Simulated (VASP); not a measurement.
# TlB (R-3m) in VASP: a series of runs

Runs on TlB. Level: PBEsol. Tasks: single point, relaxation of cell and atoms.

Everything below comes from runs of VASP 6.6.1. Logs are shortened: lines on timing, memory, paths and dates and some standing lists are left out, and cuts for length are marked.

## Step 1: The cell of the first run

The typed cell holds 2 atoms: a = 3.592 Å, b = 3.592 Å, c = 3.592 Å, α = 59.97°, β = 59.97°, γ = 59.97°.

## Step 2: Single point, PBEsol

Contents of INCAR:

```
SYSTEM = TlB
PREC     = Accurate       ! precision mode
ENCUT    = 520            ! plane-wave cutoff, eV
EDIFF    = 1E-6           ! SCF threshold, eV
ISMEAR   = 0              ! smearing method
SIGMA    = 0.1            ! smearing width, eV
LREAL    = .FALSE.        ! projectors in reciprocal space
LASPH    = .TRUE.         ! aspherical terms in the spheres
NELM     = 100            ! most SCF steps
ALGO     = Normal         ! electronic algorithm
ISIF     = 2              ! what is computed and relaxed
LWAVE    = .FALSE.        ! write WAVECAR
LCHARG   = .FALSE.        ! write CHGCAR
GGA      = PS             ! functional
NBANDS   = 15             ! bands
```

Contents of KPOINTS:

```
regular mesh
0
G
  15 15 15
  0 0 0
```

Contents of POSCAR:

```
TlB
1.0
    1.7950300287      1.0363610702      2.9334970724
   -1.7950300287      1.0363610702      2.9334970724
    0.0000000000     -2.0727221405      2.9334970724
Tl B
1 1
Direct
    0.5000000000      0.5000000000      0.5000000000
    0.0000000000      0.0000000000      0.0000000000
```

Potentials or basis: VASP PAW PBE potentials, release 64 (Tl_d, B).

Run with:

```console
cat potpaw_PBE.64/Tl_d/POTCAR potpaw_PBE.64/B/POTCAR > POTCAR
mpirun -np 1 vasp_std > vasp.out
```

OUTCAR:

```text
SYSTEM = TlB
   PREC = Accurate
   ENCUT = 520
   EDIFF = 1E-6
   ISMEAR = 0
   LREAL = .FALSE.
   LASPH = .TRUE.
   NELM = 100
   ISIF = 2
   GGA = PS

 ion  position               nearest neighbor table
   1  0.500  0.500  0.500-   2 2.54   2 2.54   2 2.54   2 2.54   2 2.54   2 2.54
   2  0.000  0.000  0.000-   1 2.54   1 2.54   1 2.54   1 2.54   1 2.54   1 2.54

  LATTYP: Found a trigonal (rhomboedric) cell.
 ALAT       =     3.5918772453
 COS(alpha) =     0.5005057880

  Lattice vectors:

 A1 = (   1.7950300287,   1.0363610702,   2.9334970724)
 A2 = (  -1.7950300287,   1.0363610702,   2.9334970724)
 A3 = (   0.0000000000,  -2.0727221405,   2.9334970724)

Analysis of symmetry for initial positions (statically):
=====================================================================
 Subroutine PRICEL returns:
 Original cell was already a primitive cell.

 Routine SETGRP: Setting up the symmetry group for a
 trigonal (rhombohedral) supercell.

 Subroutine GETGRP returns: Found 12 space group operations
 (whereof 12 operations were pure point group operations)
 out of a pool of 12 trial point group operations.

The static configuration has the point symmetry D_3d.

Analysis of symmetry for dynamics (positions and initial velocities):
=====================================================================
 Subroutine PRICEL returns:
 Original cell was already a primitive cell.

 Routine SETGRP: Setting up the symmetry group for a
 trigonal (rhombohedral) supercell.

 Subroutine GETGRP returns: Found 12 space group operations
 (whereof 12 operations were pure point group operations)
 out of a pool of 12 trial point group operations.

The dynamic configuration has the point symmetry D_3d.

 Subroutine INISYM returns: Found 12 space group operations
 (whereof 12 operations are pure point group operations),
 and found     1 'primitive' translations

----------------------------------------------------------------------------------------

                                     Primitive cell

  volume of cell :      32.7431

  direct lattice vectors                    reciprocal lattice vectors
     1.795030029  1.036361070  2.933497072     0.278546872  0.160819112  0.113630021
    -1.795030029  1.036361070  2.933497072    -0.278546872  0.160819112  0.113630021
     0.000000000 -2.072722140  2.933497072     0.000000000 -0.321638223  0.113630021

  length of vectors
     3.591877245  3.591877245  3.591877245     0.341120108  0.341120108  0.341120108

  position of ions in fractional coordinates (direct lattice)
     0.500000000  0.500000000  0.500000000
     0.000000000  0.000000000  0.000000000

  ion indices of the primitive-cell ions
   primitive index   ion index
                 1           1
                 2           2

----------------------------------------------------------------------------------------

 KPOINTS: regular mesh

Automatic generation of k-mesh.
 Grid dimensions read from file:
 generate k-points for:   15   15   15

 Generating k-lattice:

  Cartesian coordinates                     Fractional coordinates (reciprocal lattice)
     0.018569791  0.010721274  0.007575335     0.066666667 -0.000000000  0.000000000
    -0.018569791  0.010721274  0.007575335    -0.000000000  0.066666667  0.000000000
     0.000000000 -0.021442548  0.007575335     0.000000000  0.000000000  0.066666667

  Length of vectors
     0.022741341  0.022741341  0.022741341

  Shift w.r.t. Gamma in fractional coordinates (k-lattice)
     0.000000000  0.000000000  0.000000000

 Subroutine IBZKPT returns following result:
 ===========================================

 Found    344 irreducible k-points:

 Following reciprocal coordinates:
            Coordinates               Weight
  0.000000  0.000000  0.000000      1.000000
  0.066667 -0.000000 -0.000000      6.000000
  0.133333  0.000000 -0.000000      6.000000
  0.200000  0.000000 -0.000000      6.000000
  0.266667  0.000000 -0.000000      6.000000
  0.333333  0.000000 -0.000000      6.000000
[... 16 lines left out ...]
  0.133333  0.133333 -0.000000      6.000000
  0.200000  0.133333 -0.000000     12.000000
 [... further k-points ...]
   k-points           NKPTS =    344   k-points in BZ     NKDIM =    344   number of bands    NBANDS=     15
   number of dos      NEDOS =    301   number of ions     NIONS =      2
   total plane-waves  NPLWV =  21952
   dimension x,y,z NGX =    28 NGY =   28 NGZ =   28
   dimension x,y,z NGXF=    56 NGYF=   56 NGZF=   56
   ions per type =               1   1
   NGX,Y,Z   is equivalent  to a cutoff of  12.96, 12.96, 12.96 a.u.
   NGXF,Y,Z  is equivalent  to a cutoff of  25.92, 25.92, 25.92 a.u.
 SYSTEM =  TlB
   PREC   = accura    normal or accurate (medium, high low for compatibility)
   ISTART =      0    job   : 0-new  1-cont  2-samecut
   ICHARG =      2    charge: 1-file 2-atom 10-const
   ISPIN  =      1    spin polarized calculation?
   LNONCOLLINEAR =      F non collinear calculations
   LSORBIT =      F    spin-orbit coupling
   LASPH  =      T    aspherical Exc in radial PAW
   ENCUT  =  520.0 eV  38.22 Ry    6.18 a.u.   6.68  6.68  6.68*2*pi/ulx,y,z
   NELM   =    100;   NELMIN=  2; NELMDL= -5     # of ELM steps
   EDIFF  = 0.1E-05   stopping-criterion for ELM
   LREAL  =      F    real-space projection
   EDIFFG = 0.1E-04   stopping-criterion for IOM
   NSW    =      0    number of steps for IOM
   IBRION =     -1    ionic relax: 0-MD 1-quasi-New 2-CG
   NFREE  =      0    steps in history (QN), initial steepest desc. (CG)
   ISIF   =      2    stress and relaxation
   ISYM   =      2    0-nonsym 1-usesym 2-fastsym
   POTIM  = 0.5000    time-step for ionic-motion
   TEBEG  =    0.0;   TEEND  =   0.0 temperature during run
   PSTRESS=    0.0 pullay stress
   NELECT =      16.0000    total number of electrons
   NUPDOWN=      -1.0000    fix difference up-down
   EMIN   =  10.00;   EMAX   =-10.00  energy-range for DOS
   EFERMI =   0.00;   METHOD = LEGACY
   ISMEAR =     0;   SIGMA  =   0.10  broadening in eV -4-tet -1-fermi 0-gaus
   EFERMI_NEDOS =   21; number of points for ismear=-14 and -15
   IALGO  =     38    algorithm
   IMIX   =      4    mixing-type and parameters
     AMIX     =   0.40;   BMIX     =  1.00
     AMIX_MAG =   1.60;   BMIX_MAG =  1.00
  volume/ion in A,a.u.               =      16.37       110.48
  Fermi-wavevector in a.u.,A,eV,Ry     =   1.289461  2.436728 22.622543  1.662710
  Thomas-Fermi vector in A             =   2.421353
   LORBIT       =      0    0 simple, 1 ext, 2 COOP (PROOUT), +10 PAW based schemes
   GGA     = PS    functional components
   LHFCALC =     F    Hartree Fock is set to
   AEXX    =    0.0000 exact exchange contribution
   IVDW    =     0    specifies the selected vdW correction
   LEPSILON=     F    determine dielectric tensor
   LRPA    =     F    only Hartree local field effects (RPA)
 non-spin polarized calculation
 Gauss-broadening in eV      SIGMA  =   0.10
  energy-cutoff  :      520.00
  volume of cell :       32.74
 maximum number of plane-waves:       905
   NGX = 13   NGY = 13   NGZ = 13

 number of electron      16.0000000 magnetization

 Free energy of the ion-electron system (eV)
  ---------------------------------------------------
  ext. energy  EPLUGINS =         0.00000000
  ---------------------------------------------------
  free energy    TOTEN  =        -6.81035314 eV

  energy without entropy =       -6.80568317  energy(sigma->0) =       -6.80801815

 E-fermi :   7.1749     XC(G=0): -11.3220

 val. band max:        7.1576848477   @ k =  -0.4000  -0.4000   0.2667
 cond. band min:       7.1977085029   @ k =  -0.3333   0.3333   0.0667
 fundamental gap:      0.0400236552
 Fermi energy:         7.1748589903

 k-point     1 :       0.0000    0.0000    0.0000
  band No.  band energies     occupation
      1      -4.7834      2.00000
      2      -4.2171      2.00000
      3      -4.2161      2.00000
      4      -4.2161      2.00000
      5      -4.1291      2.00000
      6      -4.1291      2.00000
      7       8.4269      0.00000
      8       8.4359      0.00000
      9       8.4359      0.00000
     10      11.4943      0.00000
     11      17.2774      0.00000
     12      18.8309      0.00000
     13      18.8344      0.00000
     14      18.8344      0.00000
     15      18.9140      0.00000

 k-point     2 :       0.0667   -0.0000   -0.0000
  band No.  band energies     occupation
      1      -4.7040      2.00000
      2      -4.2186      2.00000
      3      -4.2087      2.00000
      4      -4.2076      2.00000
      5      -4.1361      2.00000
      6      -4.1360      2.00000
      7       8.0158      0.00000
      8       8.4718      0.00000
      9       8.4796      0.00000
     10      11.7869      0.00000
     11      16.7411      0.00000
     12      18.1030      0.00000
     13      18.1398      0.00000
     14      18.1455      0.00000
     15      19.3481      0.00000

 k-point     3 :       0.1333    0.0000   -0.0000
  band No.  band energies     occupation
      1      -4.4958      2.00000
      2      -4.2117      2.00000
      3      -4.2104      2.00000
      4      -4.1951      2.00000
      5      -4.1289      2.00000
      6      -4.1288      2.00000
      7       7.0427      1.93831
      8       8.5996      0.00000
      9       8.6068      0.00000
     10      12.3658      0.00000
     11      15.6528      0.00000
     12      17.1680      0.00000
     13      17.1729      0.00000
     14      17.9045      0.00000
     15      19.7570      0.00000
[... 343 lines left out ...]
 k-point    23 :       0.1333    0.1333   -0.0000
  band No.  band energies     occupation
      1      -4.4757      2.00000
      2      -4.2622      2.00000
      3      -4.1510      2.00000
      4      -4.1504      2.00000
      5      -4.1206      2.00000
      6      -4.0985      2.00000
      7       7.6708      0.00000
      8       8.0410      0.00000
      9       8.0476      0.00000
     10      12.4977      0.00000
     11      15.5683      0.00000
     12      16.0017      0.00000
     13      17.3929      0.00000
     14      17.3970      0.00000
     15      21.0166      0.00000

 k-point    24 :       0.2000    0.1333   -0.0000
  band No.  band energies     occupation
      1      -4.4570      2.00000
      2      -4.2806      2.00000
      3      -4.1492      2.00000
      4      -4.1486      2.00000
      5      -4.0573      2.00000
      6      -3.8624      2.00000
      7       6.8077      2.00000
      8       7.9053      0.00000
      9       8.3146      0.00000
     10      12.3964      0.00000
     11      14.9386      0.00000
     12      15.5603      0.00000
     13      17.1171      0.00000
     14      17.5603      0.00000
     15      21.1643      0.00000

 [... further k-points ...]

------------------------ aborting loop because EDIFF is reached ----------------------------------------

  FORCE on cell =-STRESS in cart. coord.  units (eV):
  Direction    XX          YY          ZZ          XY          YZ          ZX
  --------------------------------------------------------------------------------------
  -------------------------------------------------------------------------------------
  Total        0.0046148      0.0046148     -0.0036836      0.0000000      0.0000000      0.0000000
  in kB        0.2258094      0.2258094     -0.1802436      0.0000000      0.0000000      0.0000000
  external PRESSURE =       0.0904584 kB  Pullay stress =       0.0000000 kB

 VOLUME and BASIS-vectors are now :
 -----------------------------------------------------------------------------
  energy-cutoff  :      520.00
  volume of cell :       32.74
      direct lattice vectors                 reciprocal lattice vectors
     1.795030029  1.036361070  2.933497072     0.278546872  0.160819112  0.113630021
    -1.795030029  1.036361070  2.933497072    -0.278546872  0.160819112  0.113630021
     0.000000000 -2.072722140  2.933497072     0.000000000 -0.321638223  0.113630021

 POSITION                                       TOTAL-FORCE (eV/Angst)
 -----------------------------------------------------------------------------------
      0.00000     -0.00000      4.40025        -0.000000     -0.000000      0.000000
      0.00000      0.00000      0.00000         0.000000      0.000000     -0.000000
 -----------------------------------------------------------------------------------
    total drift:                               -0.000000     -0.000000      0.000000

  FREE ENERGIE OF THE ION-ELECTRON SYSTEM (eV)
  ---------------------------------------------------
  free  energy   TOTEN  =        -6.8103531387 eV

  energy  without entropy=       -6.8056831696  energy(sigma->0) =       -6.80801815
```

Run time: 1.9 min. Hardware: 1 thread of AMD EPYC 9R45 (Zen 5), shared host; peak memory 0.26 GiB.

What came out:

```yaml
Free_energy: -6.8104 eV
Pressure: 0.0 GPa
Band_gap_on_the_k_mesh: zero (bands 8 and 9 overlap by 5.23 eV)
```

Levels at points of the mesh, in eV from the Fermi level:
| k point | band 6 | band 7 | band 8 | band 9 | band 10 | band 11 |
| --- | --- | --- | --- | --- | --- | --- |
| (0.00, 0.00, 0.00) | -11.30 | 1.25 | 1.26 | 1.26 | 4.32 | 10.10 |

Caveat: the PAW data sets were made with another functional, which shifts forces and pressure a little; spin-orbit coupling is left out, which moves the levels of the heavy elements.

## Step 3: Relaxation of cell and atoms, PBEsol

Contents of INCAR:

```
PREC = Accurate ; ENCUT = 600
EDIFF = 1E-6 ; ISMEAR = 0
SIGMA = 0.1 ; LREAL = F
LASPH = T ; NELM = 100
ALGO = Normal ; ISIF = 3
LWAVE = F ; LCHARG = F
GGA = PS ; IBRION = 2
NSW = 80 ; EDIFFG = -0.01
```

Contents of KPOINTS:

```
regular mesh
0
Gamma
  15 15 15
```

Contents of POSCAR:

```
TlB
1.0
    1.7932799407      1.0353506565      2.9430435529
   -1.7932799407      1.0353506565      2.9430435529
    0.0000000000     -2.0707013130      2.9430435529
Tl B
1 1
Direct
    0.5000000000      0.5000000000      0.5000000000
    0.0000000000      0.0000000000      0.0000000000
```

Potentials or basis: VASP PAW PBE potentials, release 64 (Tl_d, B).

Run with:

```console
cat potpaw_PBE.64/Tl_d/POTCAR potpaw_PBE.64/B/POTCAR > POTCAR
mpirun -np 1 vasp_std > vasp.out
```

Wall time 4.1 min (1 thread of AMD EPYC 9R45 (Zen 5), shared host); peak memory 0.29 GiB.

The run converged. Its results:

* Free energy: -6.8108 eV
* Relaxed volume: 16.39 Å³/atom
* Relaxed cell: a = 3.591 Å, b = 3.591 Å, c = 3.591 Å, α = 60.05°, β = 60.05°, γ = 60.05°
* Space group after relaxing (to 0.1 Å): Fm-3m (No. 225)
* Energy gained by relaxing: 0.0 meV/atom
* Ionic steps: 5
* Pressure after relaxing: 0.0 GPa
* Band gap on the k mesh: zero (bands 8 and 9 overlap by 5.22 eV)

Stress tensor (GPa, compression positive):
```
-0.06  0.00  0.00
 0.00 -0.06  0.00
 0.00  0.00  0.02
```

Final structure:
```xyz
2
Lattice="1.7967 1.0373 2.9310 -1.7967 1.0373 2.9310 0.0000 -2.0747 2.9310" Properties=species:S:1:pos:R:3 pbc="T T T"
Tl    0.0000    0.0000    4.3965
B     0.0000    0.0000    0.0000
```

Levels at points of the mesh, in eV from the Fermi level:
| k point | band 6 | band 7 | band 8 | band 9 | band 10 | band 11 |
| --- | --- | --- | --- | --- | --- | --- |
| (0.00, 0.00, 0.00) | -11.30 | 1.25 | 1.25 | 1.27 | 4.31 | 10.10 |

Caveat: the PAW data sets were made with another functional, which shifts forces and pressure a little; spin-orbit coupling is left out, which moves the levels of the heavy elements.

The gap in the log of VASP goes by the Fermi energy; the results here count the filled bands.